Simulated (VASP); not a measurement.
# NbRh (P4/mmm) in VASP: vibrations by perturbation theory with PBEsol

Aim: the vibrations by perturbation theory of NbRh with PBEsol.

Program: VASP 6.6.1. These are calculated values, not measurements. Logs are shortened: lines on timing, memory, paths and dates and some standing lists are left out, and cuts for length are marked.

## (1) The cell of the first run

Symmetry: P4/mmm, No. 123, tetragonal system. Conventional cell: a = 2.842 Å, b = 2.842 Å, c = 3.809 Å, α = 90.00°, β = 90.00°, γ = 90.00°. Within 3.6 Å of Nb (site symmetry 4/mmm) lie 8 Rh at 2.77 Å and 4 Nb at 2.84 Å. Within 3.6 Å of Rh (site symmetry 4/mmm) lie 8 Nb at 2.77 Å and 4 Rh at 2.84 Å.

## (2) Vibrations by perturbation theory, PBEsol

Contents of INCAR:

```
ALGO = Normal
EDIFF = 1E-8
ENCUT = 520
GGA = PS
IBRION = 8
ISIF = 2
ISMEAR = 1
LASPH = T
LCHARG = F
LREAL = F
LWAVE = F
NBANDS = 21
NELM = 100
NSW = 1
PREC = Accurate
SIGMA = 0.1
```

Contents of KPOINTS:

```
k-points
0
Gamma
  12 12 8
```

Contents of POSCAR:

```
NbRh
1.0
    2.8420000000      0.0000000000      0.0000000000
    0.0000000000      2.8420000000      0.0000000000
    0.0000000000      0.0000000000      3.8090000000
Nb Rh
1 1
Direct
    0.0000000000      0.0000000000      0.0000000000
    0.5000000000      0.5000000000      0.5000000000
```

Potentials or basis: VASP PAW PBE potentials, release 64 (Nb_sv, Rh_pv).

Run with:

```
cat potpaw_PBE.64/Nb_sv/POTCAR potpaw_PBE.64/Rh_pv/POTCAR > POTCAR
mpirun -np 1 vasp_std > vasp.out
```

OUTCAR:

```text
EDIFF = 1E-8
   ENCUT = 520
   GGA = PS
   IBRION = 8
   ISIF = 2
   ISMEAR = 1
   LASPH = T
   LREAL = F
   NELM = 100
   NSW = 1
   PREC = Accurate

 ion  position               nearest neighbor table
   1  0.000  0.000  0.000-   2 2.77   2 2.77   2 2.77   2 2.77   2 2.77   2 2.77   2 2.77   2 2.77

   2  0.500  0.500  0.500-   1 2.77   1 2.77   1 2.77   1 2.77   1 2.77   1 2.77   1 2.77   1 2.77

  LATTYP: Found a simple tetragonal cell.
 ALAT       =     2.8420000000
 C/A-ratio  =     1.3402533427

  Lattice vectors:

 A1 = (   2.8420000000,   0.0000000000,   0.0000000000)
 A2 = (   0.0000000000,   2.8420000000,   0.0000000000)
 A3 = (   0.0000000000,   0.0000000000,   3.8090000000)

Analysis of symmetry for initial positions (statically):
=====================================================================
 Subroutine PRICEL returns:
 Original cell was already a primitive cell.

 Routine SETGRP: Setting up the symmetry group for a
 simple tetragonal supercell.

 Subroutine GETGRP returns: Found 16 space group operations
 (whereof 16 operations were pure point group operations)
 out of a pool of 16 trial point group operations.

The static configuration has the point symmetry D_4h.

Analysis of symmetry for dynamics (positions and initial velocities):
=====================================================================
 Subroutine PRICEL returns:
 Original cell was already a primitive cell.

 Routine SETGRP: Setting up the symmetry group for a
 simple tetragonal supercell.

 Subroutine GETGRP returns: Found 16 space group operations
 (whereof 16 operations were pure point group operations)
 out of a pool of 16 trial point group operations.

The dynamic configuration has the point symmetry D_4h.

 Subroutine INISYM returns: Found 16 space group operations
 (whereof 16 operations are pure point group operations),
 and found     1 'primitive' translations

----------------------------------------------------------------------------------------

                                     Primitive cell

  volume of cell :      30.7652

  direct lattice vectors                    reciprocal lattice vectors
     2.842000000  0.000000000  0.000000000     0.351864884  0.000000000  0.000000000
     0.000000000  2.842000000  0.000000000     0.000000000  0.351864884  0.000000000
     0.000000000  0.000000000  3.809000000     0.000000000  0.000000000  0.262536099

  length of vectors
     2.842000000  2.842000000  3.809000000     0.351864884  0.351864884  0.262536099

  position of ions in fractional coordinates (direct lattice)
     0.000000000  0.000000000  0.000000000
     0.500000000  0.500000000  0.500000000

  ion indices of the primitive-cell ions
   primitive index   ion index
                 1           1
                 2           2

----------------------------------------------------------------------------------------

 KPOINTS: k-points

Automatic generation of k-mesh.
 Grid dimensions read from file:
 generate k-points for:   12   12    8

 Generating k-lattice:

  Cartesian coordinates                     Fractional coordinates (reciprocal lattice)
     0.029322074  0.000000000  0.000000000     0.083333333  0.000000000  0.000000000
     0.000000000  0.029322074  0.000000000     0.000000000  0.083333333  0.000000000
     0.000000000  0.000000000  0.032817012     0.000000000  0.000000000  0.125000000

  Length of vectors
     0.029322074  0.029322074  0.032817012

  Shift w.r.t. Gamma in fractional coordinates (k-lattice)
     0.000000000  0.000000000  0.000000000
[... 73 lines left out ...]
  Fermi-wavevector in a.u.,A,eV,Ry     =   1.586504  2.998058 34.245789  2.516995
  Thomas-Fermi vector in A             =   2.685805
   LORBIT       =      0    0 simple, 1 ext, 2 COOP (PROOUT), +10 PAW based schemes
   GGA     = PS    functional components
   LHFCALC =     F    Hartree Fock is set to
   AEXX    =    0.0000 exact exchange contribution
   IVDW    =     0    specifies the selected vdW correction
   LEPSILON=     F    determine dielectric tensor
   LRPA    =     F    only Hartree local field effects (RPA)
 non-spin polarized calculation
 Methfessel and Paxton  Order N= 1 SIGMA  =   0.10
  energy-cutoff  :      520.00
  volume of cell :       30.77
 maximum number of plane-waves:       842
 NGX is ok and might be reduce to    24
   NGX = 11   NGY = 11   NGZ = 15

--------------------------------------- Ionic step        1  -------------------------------------------

 number of electron      27.9999998 magnetization

 Free energy of the ion-electron system (eV)
  ---------------------------------------------------
  ext. energy  EPLUGINS =         0.00000000
  ---------------------------------------------------
  free energy    TOTEN  =       -19.94038820 eV

  energy without entropy =      -19.93911143  energy(sigma->0) =      -19.93996261

 E-fermi :  12.0236     XC(G=0): -13.5055

 val. band max:       12.0191915519   @ k =   0.4167   0.3333   0.2500
 cond. band min:      12.0303857223   @ k =   0.5000   0.4167   0.2500
 fundamental gap:      0.0111941704
 Fermi energy:        12.0235946985

 k-point     1 :       0.0000    0.0000    0.0000
  band No.  band energies     occupation
      1     -42.8063      2.00000
      2     -34.4304      2.00000
      3     -34.2261      2.00000
      4     -34.2261      2.00000
      5     -18.9023      2.00000
      6     -18.3575      2.00000
[... 565 lines left out ...]
     20      24.0250      0.00000
     21      24.4851      0.00000

 [... further k-points ...]

------------------------ aborting loop because EDIFF is reached ----------------------------------------

  FORCE on cell =-STRESS in cart. coord.  units (eV):
  Direction    XX          YY          ZZ          XY          YZ          ZX
  --------------------------------------------------------------------------------------
  -------------------------------------------------------------------------------------
  Total       -0.3575675     -0.3575675      0.1787436      0.0000000      0.0000000     -0.0000000
  in kB      -18.6212802    -18.6212802      9.3085472      0.0000000      0.0000000     -0.0000000
  external PRESSURE =      -9.3113377 kB  Pullay stress =       0.0000000 kB

 VOLUME and BASIS-vectors are now :
 -----------------------------------------------------------------------------
  energy-cutoff  :      520.00
  volume of cell :       30.77
      direct lattice vectors                 reciprocal lattice vectors
     2.842000000  0.000000000  0.000000000     0.351864884  0.000000000  0.000000000
     0.000000000  2.842000000  0.000000000     0.000000000  0.351864884  0.000000000
     0.000000000  0.000000000  3.809000000     0.000000000  0.000000000  0.262536099

 POSITION                                       TOTAL-FORCE (eV/Angst)
 -----------------------------------------------------------------------------------
      0.00000      0.00000      0.00000         0.000000      0.000000      0.000000
      1.42100      1.42100      1.90450         0.000000      0.000000      0.000000
 -----------------------------------------------------------------------------------
    total drift:                                0.000000      0.000000     -0.000000

  FREE ENERGIE OF THE ION-ELECTRON SYSTEM (eV)
  ---------------------------------------------------
  free  energy   TOTEN  =       -19.9403881984 eV

  energy  without entropy=      -19.9391114263  energy(sigma->0) =      -19.93996261

[... ionic steps 2 to 3 ...]

--------------------------------------- Ionic step        4  -------------------------------------------

------------------------ aborting loop because EDIFF is reached ----------------------------------------
[... 11 lines left out ...]
[... ionic steps 8 to 8 ...]

--------------------------------------- Ionic step        9  -------------------------------------------

 Free energy of the ion-electron system (eV)
  ---------------------------------------------------
  ---------------------------------------------------
  free energy    TOTEN  =        -0.55705595 eV

  energy without entropy =       -0.55705595

------------------------ aborting loop because EDIFF is reached ----------------------------------------

 INTERNAL STRAIN TENSOR  FOR ION    2  DIRECTION 3   (eV/Angst):
 -----------------------------------------------------------------------------
    -0.00446  0.00000 -0.00000
     0.00000 -0.00446  0.00000
     0.00000  0.00000 -0.00262

 INTERNAL STRAIN TENSOR FOR ION    2 for displacements in x,y,z  (eV/Angst):
          X           Y           Z          XY          YZ          ZX
  --------------------------------------------------------------------------------
  x     0.00000     0.00000     0.00000     0.00000     0.00000     0.00000
  y     0.00000     0.00000     0.00000     0.00000     0.00000     0.00000
  z     0.00000     0.00000     0.00000     0.00000     0.00000     0.00000

 SECOND DERIVATIVES (NOT SYMMETRIZED)
 ------------------------------------
               1X          1Y          1Z          2X          2Y          2Z
  1X    -4.099279    0.000000    0.000000    4.099279    0.000000    0.000000
  1Y     0.000000   -4.099279    0.000000    0.000000    4.099279    0.000000
  1Z     0.000000    0.000000   -8.824877    0.000000    0.000000    8.824877
  2X     4.091624    0.000000    0.000000   -4.091624    0.000000    0.000000
  2Y     0.000000    4.091624    0.000000    0.000000   -4.091624    0.000000
  2Z     0.000000   -0.000000    8.821949    0.000000    0.000000   -8.821949

 Eigenvectors and eigenvalues of the dynamical matrix
 ----------------------------------------------------

   1 f  =    6.645741 THz    41.756420 2PiTHz  221.678047 cm-1    27.484563 meV
             X         Y         Z           dx          dy          dz
      0.000000  0.000000  0.000000     0.000000    0.000000   -0.724987
      1.421000  1.421000  1.904500     0.000000   -0.000000    0.688762
[... 21 lines left out ...]
   6 f/i=    0.002113 THz     0.013275 2PiTHz    0.070477 cm-1     0.008738 meV
             X         Y         Z           dx          dy          dz
      0.000000  0.000000  0.000000    -0.688484    0.000000    0.000000
      1.421000  1.421000  1.904500    -0.725252    0.000000    0.000000

--------------------------------------------------------------------------------------------------------

 ELASTIC MODULI CONTR FROM IONIC RELAXATION (kBar)
 Direction    XX          YY          ZZ          XY          YZ          ZX
 --------------------------------------------------------------------------------
 XX           0.0000      0.0000      0.0000      0.0000      0.0000      0.0000
 YY           0.0000      0.0000      0.0000      0.0000      0.0000      0.0000
 ZZ           0.0000      0.0000      0.0000      0.0000      0.0000      0.0000
 XY           0.0000      0.0000      0.0000      0.0000      0.0000      0.0000
 YZ           0.0000      0.0000      0.0000      0.0000      0.0000      0.0000
 ZX           0.0000      0.0000      0.0000      0.0000      0.0000      0.0000
 --------------------------------------------------------------------------------
```

Run time: 31 min. Hardware: 1 thread of Oxide Virtual Turin-like, shared host; peak memory 0.4 GiB.

Results:

```
Highest phonon frequency at Γ : 222 cm⁻¹
```

Phonon frequencies in cm⁻¹ (negative: imaginary):
```csv
q point,frequencies
"(0.000, 0.000, 0.000)",0 0 0 151 151 222
```

Caveat: the PAW data sets were made with another functional, which shifts forces and pressure a little.
